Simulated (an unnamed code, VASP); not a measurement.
# Cross-check of SnS2 between VASP and the unnamed code, part 2 of 2

One calculation is typed for both programs; each brings its own data sets. How far apart do they land? The cell is taken from a series of runs on this material, whose earlier steps may have relaxed, scaled, displaced or heated it; both programs get it as it stands.

VASP 6.6.1 and the unnamed code.

So far: Starting point; VASP: zone-centre phonons, PBEsol.

## Step 2: VASP: zone-centre phonons, PBEsol (continued)

Level of this step: PBEsol; plane waves and PAW (Sn_d, S) (VASP).

Numbers of over 12 decimals in the logs are rounded to 6 here.

Parts of OUTCAR (step 2):

```text
ion  position               nearest neighbor table
   1  0.750  0.250  0.500-   4 2.41   3 2.41   5 2.41   6 2.41
   2  0.000  0.000  0.000-   5 2.41   4 2.41   6 2.41   3 2.41
   3  0.875  0.869  0.494-   2 2.41   1 2.41
   4  0.131  0.625  0.006-   2 2.41   1 2.41
   5  0.375  0.381  0.506-   1 2.41   2 2.41
   6  0.619  0.125  0.994-   1 2.41   2 2.41

  LATTYP: Found a body centered tetragonal cell.
 ALAT       =     5.7777474344
 C/A-ratio  =     1.7246035987

 Subroutine GETGRP returns: Found  8 space group operations
 (whereof  4 operations were pure point group operations)

The static configuration has the point symmetry S_4 .
 The point group associated with its full space group is D_2d.

 Found     30 irreducible k-points:

   k-points           NKPTS =     30   k-points in BZ     NKDIM =     30   number of bands    NBANDS=     32

   dimension x,y,z NGX =    48 NGY =   48 NGZ =   48
   dimension x,y,z NGXF=    96 NGYF=   96 NGZF=   96

   ENCUT  =  500.0 eV  36.75 Ry    6.06 a.u.  11.75 11.75 11.75*2*pi/ulx,y,z

   NELECT =      52.0000    total number of electrons

 k-points in reciprocal lattice and weights: Automatic mesh
   0.00000000  0.00000000  0.00000000       0.005
   0.16666667  0.00000000  0.00000000       0.037
   0.33333333  0.00000000 -0.00000000       0.037
   0.50000000  0.00000000 -0.00000000       0.019
   0.16666667  0.16666667 -0.00000000       0.037
   0.33333333  0.16666667 -0.00000000       0.074
   0.50000000  0.16666667 -0.00000000       0.074
  -0.33333333  0.16666667  0.00000000       0.074
  -0.16666667  0.16666667  0.00000000       0.019
[...]
-0.33333333 -0.33333333  0.33333333       0.009
   0.50000000  0.50000000  0.50000000       0.005

 average (electrostatic) potential at core
       1-103.6628       2-103.6628       3 -87.8492       4 -87.8492       5 -87.8492
       6 -87.8492

  Total       -0.1644030     -0.1644030     -0.1240462      0.0000000     -0.0000000      0.0000000
  in kB       -1.5837459     -1.5837459     -1.1949756      0.0000000     -0.0000000      0.0000000
  external PRESSURE =      -1.4541558 kB  Pullay stress =       0.0000000 kB

  energy-cutoff  :      500.00
  volume of cell :      166.32
      direct lattice vectors                 reciprocal lattice vectors
    -2.888873717  2.888873717  4.982162009     0.000000000  0.173077832  0.100358037
[...]
0.00000      0.00000      0.00000        -0.000000     -0.000000     -0.000000
      1.41217      1.44444      6.22770         0.018400     -0.000000      0.000000
      1.44444     -1.41217      3.73662         0.000000     -0.018400      0.000000
      1.47671      1.44444      1.24554        -0.018400     -0.000000      0.000000
      1.44444      4.30104     -1.24554         0.000000      0.018400      0.000000
 -----------------------------------------------------------------------------------
    total drift:                                0.000000      0.000000     -0.000000

 Eigenvectors and eigenvalues of the dynamical matrix
 ----------------------------------------------------

   1 f  =   10.365498 THz    65.128347 2PiTHz  345.755807 cm-1    42.868237 meV
             X         Y         Z           dx          dy          dz
     -0.000000  2.888874  2.491081     0.278837   -0.143537   -0.000000
      0.000000  0.000000  0.000000    -0.213352    0.229856   -0.000000
      1.412166  1.444437  6.227703    -0.261631    0.261913   -0.259604
      1.444437 -1.412166  3.736622     0.198697   -0.344870    0.196946
      1.476708  1.444437  1.245541    -0.261631    0.261913    0.259604
      1.444437  4.301039 -1.245541     0.198697   -0.344870   -0.196946

   2 f  =   10.365498 THz    65.128347 2PiTHz  345.755807 cm-1    42.868237 meV
             X         Y         Z           dx          dy          dz
     -0.000000  2.888874  2.491081     0.143537    0.278837    0.000000
      0.000000  0.000000  0.000000    -0.229856   -0.213352   -0.000000
      1.412166  1.444437  6.227703     0.344870    0.198697   -0.196946
      1.444437 -1.412166  3.736622    -0.261913   -0.261631   -0.259604
      1.476708  1.444437  1.245541     0.344870    0.198697    0.196946
      1.444437  4.301039 -1.245541    -0.261913   -0.261631    0.259604

   3 f  =   10.143337 THz    63.732464 2PiTHz  338.345295 cm-1    41.949451 meV
             X         Y         Z           dx          dy          dz
     -0.000000  2.888874  2.491081     0.000000   -0.000000    0.000000
      0.000000  0.000000  0.000000     0.000000    0.000000   -0.000000
      1.412166  1.444437  6.227703    -0.000000   -0.368265    0.338202
      1.444437 -1.412166  3.736622    -0.368265   -0.000000   -0.338202
      1.476708  1.444437  1.245541    -0.000000    0.368265    0.338202
      1.444437  4.301039 -1.245541     0.368265    0.000000   -0.338202

   4 f  =    9.786801 THz    61.492287 2PiTHz  326.452559 cm-1    40.474941 meV
             X         Y         Z           dx          dy          dz
     -0.000000  2.888874  2.491081     0.000000   -0.000000   -0.276197
      0.000000  0.000000  0.000000     0.000000   -0.000000    0.276197
      1.412166  1.444437  6.227703     0.460280    0.000000   -0.000000
      1.444437 -1.412166  3.736622    -0.000000    0.460280   -0.000000
      1.476708  1.444437  1.245541    -0.460280    0.000000    0.000000
      1.444437  4.301039 -1.245541    -0.000000   -0.460280    0.000000

   5 f  =    9.643950 THz    60.594725 2PiTHz  321.687548 cm-1    39.884155 meV
             X         Y         Z           dx          dy          dz
     -0.000000  2.888874  2.491081    -0.000000    0.000000   -0.267019
      0.000000  0.000000  0.000000    -0.000000    0.000000   -0.267019
      1.412166  1.444437  6.227703     0.000000   -0.385180    0.256880
      1.444437 -1.412166  3.736622     0.385180   -0.000000    0.256880
      1.476708  1.444437  1.245541     0.000000    0.385180    0.256880
      1.444437  4.301039 -1.245541    -0.385180   -0.000000    0.256880

   6 f  =    9.628529 THz    60.497832 2PiTHz  321.173155 cm-1    39.820378 meV
             X         Y         Z           dx          dy          dz
     -0.000000  2.888874  2.491081     0.380445    0.011121   -0.000000
      0.000000  0.000000  0.000000     0.377122    0.051396   -0.000000
      1.412166  1.444437  6.227703    -0.403526   -0.026870    0.023900
      1.444437 -1.412166  3.736622    -0.325611   -0.033300   -0.289619
      1.476708  1.444437  1.245541    -0.403526   -0.026870   -0.023900
      1.444437  4.301039 -1.245541    -0.325611   -0.033300    0.289619

   7 f  =    9.628529 THz    60.497832 2PiTHz  321.173155 cm-1    39.820378 meV
             X         Y         Z           dx          dy          dz
     -0.000000  2.888874  2.491081     0.011121   -0.380445   -0.000000
      0.000000  0.000000  0.000000     0.051396   -0.377122   -0.000000
      1.412166  1.444437  6.227703    -0.033300    0.325611   -0.289619
      1.444437 -1.412166  3.736622    -0.026870    0.403526   -0.023900
      1.476708  1.444437  1.245541    -0.033300    0.325611    0.289619
      1.444437  4.301039 -1.245541    -0.026870    0.403526    0.023900

   8 f  =    8.256670 THz    51.878188 2PiTHz  275.412869 cm-1    34.146828 meV
             X         Y         Z           dx          dy          dz
     -0.000000  2.888874  2.491081    -0.000000   -0.000000   -0.000000
      0.000000  0.000000  0.000000    -0.000000   -0.000000    0.000000
      1.412166  1.444437  6.227703    -0.500000    0.000000   -0.000000
      1.444437 -1.412166  3.736622     0.000000    0.500000    0.000000
      1.476708  1.444437  1.245541     0.500000    0.000000    0.000000
      1.444437  4.301039 -1.245541    -0.000000   -0.500000   -0.000000

   9 f  =    4.188612 THz    26.317823 2PiTHz  139.717044 cm-1    17.322698 meV
             X         Y         Z           dx          dy          dz
     -0.000000  2.888874  2.491081    -0.000000    0.000000    0.650934
      0.000000  0.000000  0.000000     0.000000    0.000000   -0.650934
      1.412166  1.444437  6.227703     0.195301    0.000000   -0.000000
      1.444437 -1.412166  3.736622     0.000000    0.195301    0.000000
      1.476708  1.444437  1.245541    -0.195301    0.000000    0.000000
      1.444437  4.301039 -1.245541    -0.000000   -0.195301   -0.000000

  10 f  =    3.371565 THz    21.184165 2PiTHz  112.463291 cm-1    13.943665 meV
             X         Y         Z           dx          dy          dz
     -0.000000  2.888874  2.491081     0.000000    0.000000    0.322464
      0.000000  0.000000  0.000000    -0.000000   -0.000000    0.322464
      1.412166  1.444437  6.227703    -0.000000   -0.318805   -0.310438
      1.444437 -1.412166  3.736622     0.318805    0.000000   -0.310438
      1.476708  1.444437  1.245541    -0.000000    0.318805   -0.310438
      1.444437  4.301039 -1.245541    -0.318805    0.000000   -0.310438

  11 f  =    3.286512 THz    20.649765 2PiTHz  109.626246 cm-1    13.591916 meV
             X         Y         Z           dx          dy          dz
     -0.000000  2.888874  2.491081    -0.222757    0.554688   -0.000000
      0.000000  0.000000  0.000000     0.387181   -0.455402   -0.000000
      1.412166  1.444437  6.227703    -0.143645   -0.009016   -0.174713
      1.444437 -1.412166  3.736622    -0.014931   -0.086739    0.289333
      1.476708  1.444437  1.245541    -0.143645   -0.009016    0.174713
      1.444437  4.301039 -1.245541    -0.014931   -0.086739   -0.289333

  12 f  =    3.286512 THz    20.649765 2PiTHz  109.626246 cm-1    13.591916 meV
             X         Y         Z           dx          dy          dz
     -0.000000  2.888874  2.491081    -0.554688   -0.222757    0.000000
      0.000000  0.000000  0.000000     0.455402    0.387181    0.000000
      1.412166  1.444437  6.227703     0.086739   -0.014931   -0.289333
      1.444437 -1.412166  3.736622     0.009016   -0.143645   -0.174713
      1.476708  1.444437  1.245541     0.086739   -0.014931    0.289333
      1.444437  4.301039 -1.245541     0.009016   -0.143645    0.174713

  13 f  =    3.249586 THz    20.417751 2PiTHz  108.394520 cm-1    13.439202 meV
             X         Y         Z           dx          dy          dz
     -0.000000  2.888874  2.491081     0.000000    0.000000    0.000000
      0.000000  0.000000  0.000000     0.000000   -0.000000    0.000000
      1.412166  1.444437  6.227703    -0.000000   -0.338202   -0.368265
      1.444437 -1.412166  3.736622    -0.338202    0.000000    0.368265
      1.476708  1.444437  1.245541    -0.000000    0.338202   -0.368265
      1.444437  4.301039 -1.245541     0.338202    0.000000    0.368265
    [... 43 further lines ...]
      1.476708  1.444437  1.245541    -0.295168   -0.030918   -0.000204
      1.444437  4.301039 -1.245541    -0.292459   -0.031205    0.001933

 ELASTIC MODULI CONTR FROM IONIC RELAXATION (kBar)
 Direction    XX          YY          ZZ          XY          YZ          ZX
 --------------------------------------------------------------------------------
 XX        -667.8694   -486.2665   -348.9820     -0.0000      0.0000      0.0000
 YY        -486.2665   -667.8694   -348.9820     -0.0000      0.0000      0.0000
 ZZ        -348.9820   -348.9820   -211.0469     -0.0000      0.0000      0.0000
 XY          -0.0000     -0.0000     -0.0000   -495.8444      0.0000     -0.0000
 YZ           0.0000      0.0000      0.0000      0.0000   -410.1776     -0.0000
 ZX           0.0000      0.0000      0.0000     -0.0000     -0.0000   -407.3260
 --------------------------------------------------------------------------------
```

## Step 3: unnamed code: zone-centre phonons, PBEsol

The unnamed code runs on its PAW soft_1 files.

The same cell, functional and mesh now go to the unnamed code, which takes its cutoff from its data sets.

Input file input.yaml:

```yaml
crystal:
  lattice:
    - [-2.8888737172, 2.8888737172, 4.9821620088]
    - [2.8888737172, -2.8888737172, 4.9821620088]
    - [2.8888737172, 2.8888737172, -4.9821620088]
  atoms:
    - { symbol: Sn, position: [0.75, 0.25, 0.5] }
    - { symbol: Sn, position: [0.0, 0.0, 0.0] }
    - { symbol: S, position: [0.875, 0.8694145523, 0.4944145523] }
    - { symbol: S, position: [0.1305854477, 0.625, 1.0055854477] }
    - { symbol: S, position: [0.375, 0.3805854477, 0.5055854477] }
    - { symbol: S, position: [0.6194145523, 0.125, -0.0055854477] }
kpoints:
  mp_grid: { grid: [6, 6, 6] }
hamiltonian:
  xc: pbesol
  pseudopotentials: { kind: paw, paw: { folder: soft_1 }, xc_functional: pbe }
scf:
  occupations: { method: fixed }
output:
  eigenvalues: true
phonons:
  method: dfpt
```

Started as:

```console
$ dft run input.yaml --threads 8 --pin off --max-ram 15360MiB --backend cpu --events-out ev --progress --plain --runs-dir out
```

Output:

```text
Engine: dft, x86_64-unknown-linux-gnu
Pseudopotentials: kind: paw
Pseudopotential: Sn, paw, valence charge 14, recommended cutoff 420 eV (normal), soft_1/Sn.paw
Pseudopotential: S, paw, valence charge 6, recommended cutoff 420 eV (normal), soft_1/S.paw
Functional definition: PBEsol
  exchange = pbesol_x
  correlation = pbesol_c
Crystal: 6 atoms, lattice volume = 166.316 Å³
Basis set: ecut = 420 eV, 3257 PW (Γ), exchange–correlation on 96×96×96 points (8 copies of the dense FFT grid, shifted against one another)
Bands: 32, of which v1, the nominal top of the filled ones, is band 26 counted from 1 (25 counted from 0)
Symmetry: 8 space group operations
k-points: 112 of 216 (irreducible under 1 space group operation, time reversal used)
Non-local potential: Sn, projectors of the file, l = 0: 2, l = 1: 2, l = 2: 2, l = 3: 1
Non-local potential: S, projectors of the file, l = 0: 2, l = 1: 2, l = 2: 1
PAW form: soft (Blöchl's): semilocal exchange-correlation on the pseudo side does not see the compensation charge
PAW frozen core: Sn, regenerated for the run's functional, and the local potential with it (the file was generated under x = pbe(κ = 0.804, μ = 0.219515), c = pbe(β = 0.066725))
PAW frozen core: S, regenerated for the run's functional, and the local potential with it (the file was generated under x = pbe(κ = 0.804, μ = 0.219515), c = pbe(β = 0.066725))
PAW one-centre angular grid: Sn, 590 points (default); XC on 64 Gauss nodes
PAW one-centre angular grid: S, 110 points (default); XC on 64 Gauss nodes
Initial density: superposition of atomic densities (chi_scale 0.1, normalization cell, long waves kept (reshape's long-wave potential 0.02 eV rms))
Initial wavefunctions: pseudopotential atomic-orbital guess
Functional: x = pbesol(κ = 0.804, μ = 0.123457), c = pbesol(β = 0.046)
SCF iter   1: F=—  HF=-15441.490196 eV  |F-HF|=—  |Δ(HF+E_count)|=         —  Δρ=2.99e-2  dr2=1.45e0  ethr=3.10e-3  ⟨swp⟩=5.0  Hψ=14959  notcnv=0  defer=233
preconditioner: auto → Resta (q_TF=auto, 2.248 Å⁻¹)  ε∞=4.3  [insulator: Δε(μ)=1.829 eV  Ē_g=9.006 eV  n_scr=34 (ndim 8)  ℏωp=16.3 eV  f_vac=0.000  ε∞_Penn≈4.3]
SCF iter   2: F=—  HF=-15441.156095 eV  |F-HF|=—  |Δ(HF+E_count)|=   3.34e-1  Δρ=1.62e-2  dr2=4.15e-1  ethr=2.79e-3  ⟨swp⟩=1.9  Hψ=4621  notcnv=0  defer=270
SCF iter   3: F=—  HF=-15441.067306 eV  |F-HF|=—  |Δ(HF+E_count)|=   8.88e-2  Δρ=2.56e-3  dr2=1.35e-2  ethr=7.98e-4  ⟨swp⟩=2.9  Hψ=4916  notcnv=0  defer=448
SCF iter   4: F=—  HF=-15441.070312 eV  |F-HF|=—  |Δ(HF+E_count)|=   3.01e-3  Δρ=8.06e-4  dr2=1.23e-3  ethr=2.60e-5  ⟨swp⟩=3.0  Hψ=5522  notcnv=0  defer=448
SCF iter   5: F=—  HF=-15441.071647 eV  |F-HF|=—  |Δ(HF+E_count)|=   1.34e-3  Δρ=2.48e-4  dr2=1.25e-4  ethr=2.36e-6  ⟨swp⟩=2.5  Hψ=6323  notcnv=0  defer=448
SCF iter   6: F=—  HF=-15441.071772 eV  |F-HF|=—  |Δ(HF+E_count)|=   1.25e-4  Δρ=9.73e-5  dr2=1.97e-5  ethr=2.40e-7  ⟨swp⟩=2.0  Hψ=6329  notcnv=0  defer=448
SCF iter   7: F=—  HF=-15441.071779 eV  |F-HF|=—  |Δ(HF+E_count)|=   6.63e-6  Δρ=2.31e-5  dr2=1.14e-6  ethr=3.80e-8  ⟨swp⟩=2.0  Hψ=6288  notcnv=0  defer=269
SCF iter   8: F=—  HF=-15441.071823 eV  |F-HF|=—  |Δ(HF+E_count)|=   4.46e-5  Δρ=7.26e-6  dr2=9.46e-8  ethr=2.20e-9  ⟨swp⟩=2.0  Hψ=5376  notcnv=0  defer=185
SCF iter   9: F=—  HF=-15441.071823 eV  |F-HF|=—  |Δ(HF+E_count)|=   2.88e-8  Δρ=1.21e-6  dr2=3.21e-9  ethr=1.82e-10  ⟨swp⟩=3.0  Hψ=6325  notcnv=0  defer=186
SCF iter  10: F=—  HF=-15441.071823 eV  |F-HF|=—  |Δ(HF+E_count)|=   3.53e-9  Δρ=2.82e-7  dr2=1.61e-10  ethr=6.17e-12  ⟨swp⟩=2.2  Hψ=5197  notcnv=0  defer=186
SCF iter  11: F=-15441.071823 eV  HF=-15441.071823 eV  |F-HF|=7.28e-12  |Δ(HF+E_count)|=  5.64e-11  Δρ=4.27e-8  dr2=3.33e-12  ethr=1.00e-12  ⟨swp⟩=17.0  Hψ=26878  notcnv=0
SCF 1 converged in 11 iterations: F = -15441.071823 eV  dr2 = 3.33e-12
  greatest PAW one-centre occupation: 0.992 electrons in one spin orbital (limit 2), on the Sn atom at site 0 (counted from 0), in its partial waves of l = 2
DFPT response loops at Γ: preconditioner auto → Resta (q_TF=auto, 2.248 Å⁻¹)  ε∞=5.9 (no band partly filled); β = 1.00, the filter's whole step (`scf.mixing.beta` (0.50) is not read by the response loops at its default; to damp them type it under 1.00, their step now; it binds the ground state too); Broyden in place of MSR1
SCF converged after 11 iterations
Free energy (F): -15441.071823 eV
Harris-Foulkes:  -15441.071823 eV  (|F-HF|=7.28e-12)
Internal energy: -15441.071823 eV  (E = F + TS)
E sigma→0 (E₀):  -15441.071823 eV
Fermi energy:    4.168834 eV
--- Per-component energies (eV) ---
  E_band       = -359.118212
  E_kinetic    = 754.008102
  E_local      = -3767.689761  (includes V_loc(G=0)·N_el)
  E_nonlocal   = 434.163260
  E_hartree    = 1698.680717
  E_xc         = -597.032253
  E_vxc        = -485.463157  (∫ρ·V_xc dr)
  E_paw        = -10964.884250  (= ΣΔE_a)
  E_vpaw       = -691.498694  (= ΣTr[D̂ρ^β])
  E_aug_tail   = 0.000589  (compensation charges beyond the density's cutoff)
  E_ewald      = -2999.135704
  E_core_change = 0.817477  (= ΣΔE_core)
  E_smearing   = -0.000000  (= −TS)
  E_closure    = 0.000000  (closes the sum)
  Σ components = -15441.071823   (vs F -15441.071823, Δ=0.00e0)
--- Band table (eV; the first three rows and the last of 112) ---
  k-point 0: bands = [... 22 lower, 2.6142, 3.9272, 3.9272, 4.1688, 5.9073, 6.9941, 7.1940, 9.1860, ... 2 higher]
  k-point 1: bands = [... 22 lower, 2.7956, 3.4577, 3.8954, 3.9297, 6.4285, 7.0684, 7.7165, 8.9717, ... 2 higher]
  k-point 2: bands = [... 22 lower, 3.2121, 3.4431, 3.7127, 3.9167, 6.6914, 6.9205, 8.2056, 8.8773, ... 2 higher]
  k-point 111: bands = [... 22 lower, 2.6519, 2.6519, 3.7219, 3.7219, 6.6319, 6.6319, 7.3101, 7.3101, ... 2 higher]
--- Phonons (Γ-DFPT): 5 representative perturbations + reference, on 112 of 216 k-points (Σ response iterations 15) ---
  k mesh reduced under 1 symmetry operation, with k and −k counted as one. Each operation leaves every solved perturbation unchanged. A smaller set is not used because it would not reduce the number of displacements times k-points to solve
  ASR residual: 1.067e-5 → 0.000e0 eV/Å²; symmetrization residual: 4.933e-6 eV/Å²
  ASR residual per site (eV/Å²): 1.07e-5 1.07e-5 9.61e-6 9.61e-6 9.61e-6 9.61e-6
  Γ frequencies (cm⁻¹): 0.00 0.00 0.00 63.13 63.13 107.34 109.31 109.31 111.51 138.91 276.35 323.06 323.06 323.94 327.28 339.55 347.34 347.34
  non-analytic LO–TO correction: not included (Born effective charges unavailable; polar crystals: no LO–TO splitting at Γ)
```

The job ended after 48 s (8 threads of Intel Xeon at 2.60GHz (Ice Lake), shared host; peak memory 2.2 GiB).

## Step 4: Differences

Known differences besides the potentials themselves: fixed occupations in the unnamed code, narrow Gaussian smearing in VASP; the cutoff is 420 eV in the unnamed code and 500 eV in VASP; the unnamed code makes its cores anew for this functional, VASP keeps those of its PBE data sets. Total energies have different zeros and are not compared.

Compared:

```tsv
quantity	unnamed code	VASP	difference
optical mode 1 to 2 (cm⁻¹)	63.1	64.3	-1.89 %
optical mode 3 (cm⁻¹)	107.3	108.4	-0.97 %
optical mode 4 to 5 (cm⁻¹)	109.3	109.6	-0.29 %
optical mode 6 (cm⁻¹)	111.5	112.5	-0.85 %
optical mode 7 (cm⁻¹)	138.9	139.7	-0.58 %
optical mode 8 (cm⁻¹)	276.4	275.4	+0.34 %
optical mode 9 to 10 (cm⁻¹)	323.1	321.2	+0.59 %
optical mode 11 (cm⁻¹)	323.9	321.7	+0.70 %
optical mode 12 (cm⁻¹)	327.3	326.5	+0.25 %
optical mode 13 (cm⁻¹)	339.6	338.3	+0.36 %
optical mode 14 to 15 (cm⁻¹)	347.3	345.8	+0.46 %
```

Modes are paired by rising frequency, not by their patterns, so a pair may set unlike modes beside each other; they are those without the splitting of longitudinal modes.

## Step 5: Results

```
r.m.s. difference of the optical zone-centre modes, each program's sorted by frequency (zone-centre phonons, PBEsol) : 1.3 cm⁻¹
difference in optical mode 1 to 2 (zone-centre phonons, PBEsol)                                                      : -1.9 %
```

**Reading.** The r.m.s. difference of the optical zone-centre modes, each program's sorted by frequency is 1.3 cm⁻¹ (zone-centre phonons, PBEsol). Among the rows given in per cent, the largest difference of the zone-centre phonons, PBEsol pair is in optical mode 1 to 2, -1.9 %. How closely two codes agree says nothing of how well the functional describes the real material.

[Lines on the potential files, build, host, timing and source positions are cut from VASP's logs without a mark.]

[Logs are printed without paths, hosts, clocks, repeated set-up lines and the standing remarks that a program may print on its own settings, such as how far it seeks lower states.]

[Hosts, paths, dates, database ids (printed as entryN), source tags and the programs' standing remarks are cut or masked in the printed files.]

[VASP runs that did not converge can be left out without a line of their own.]
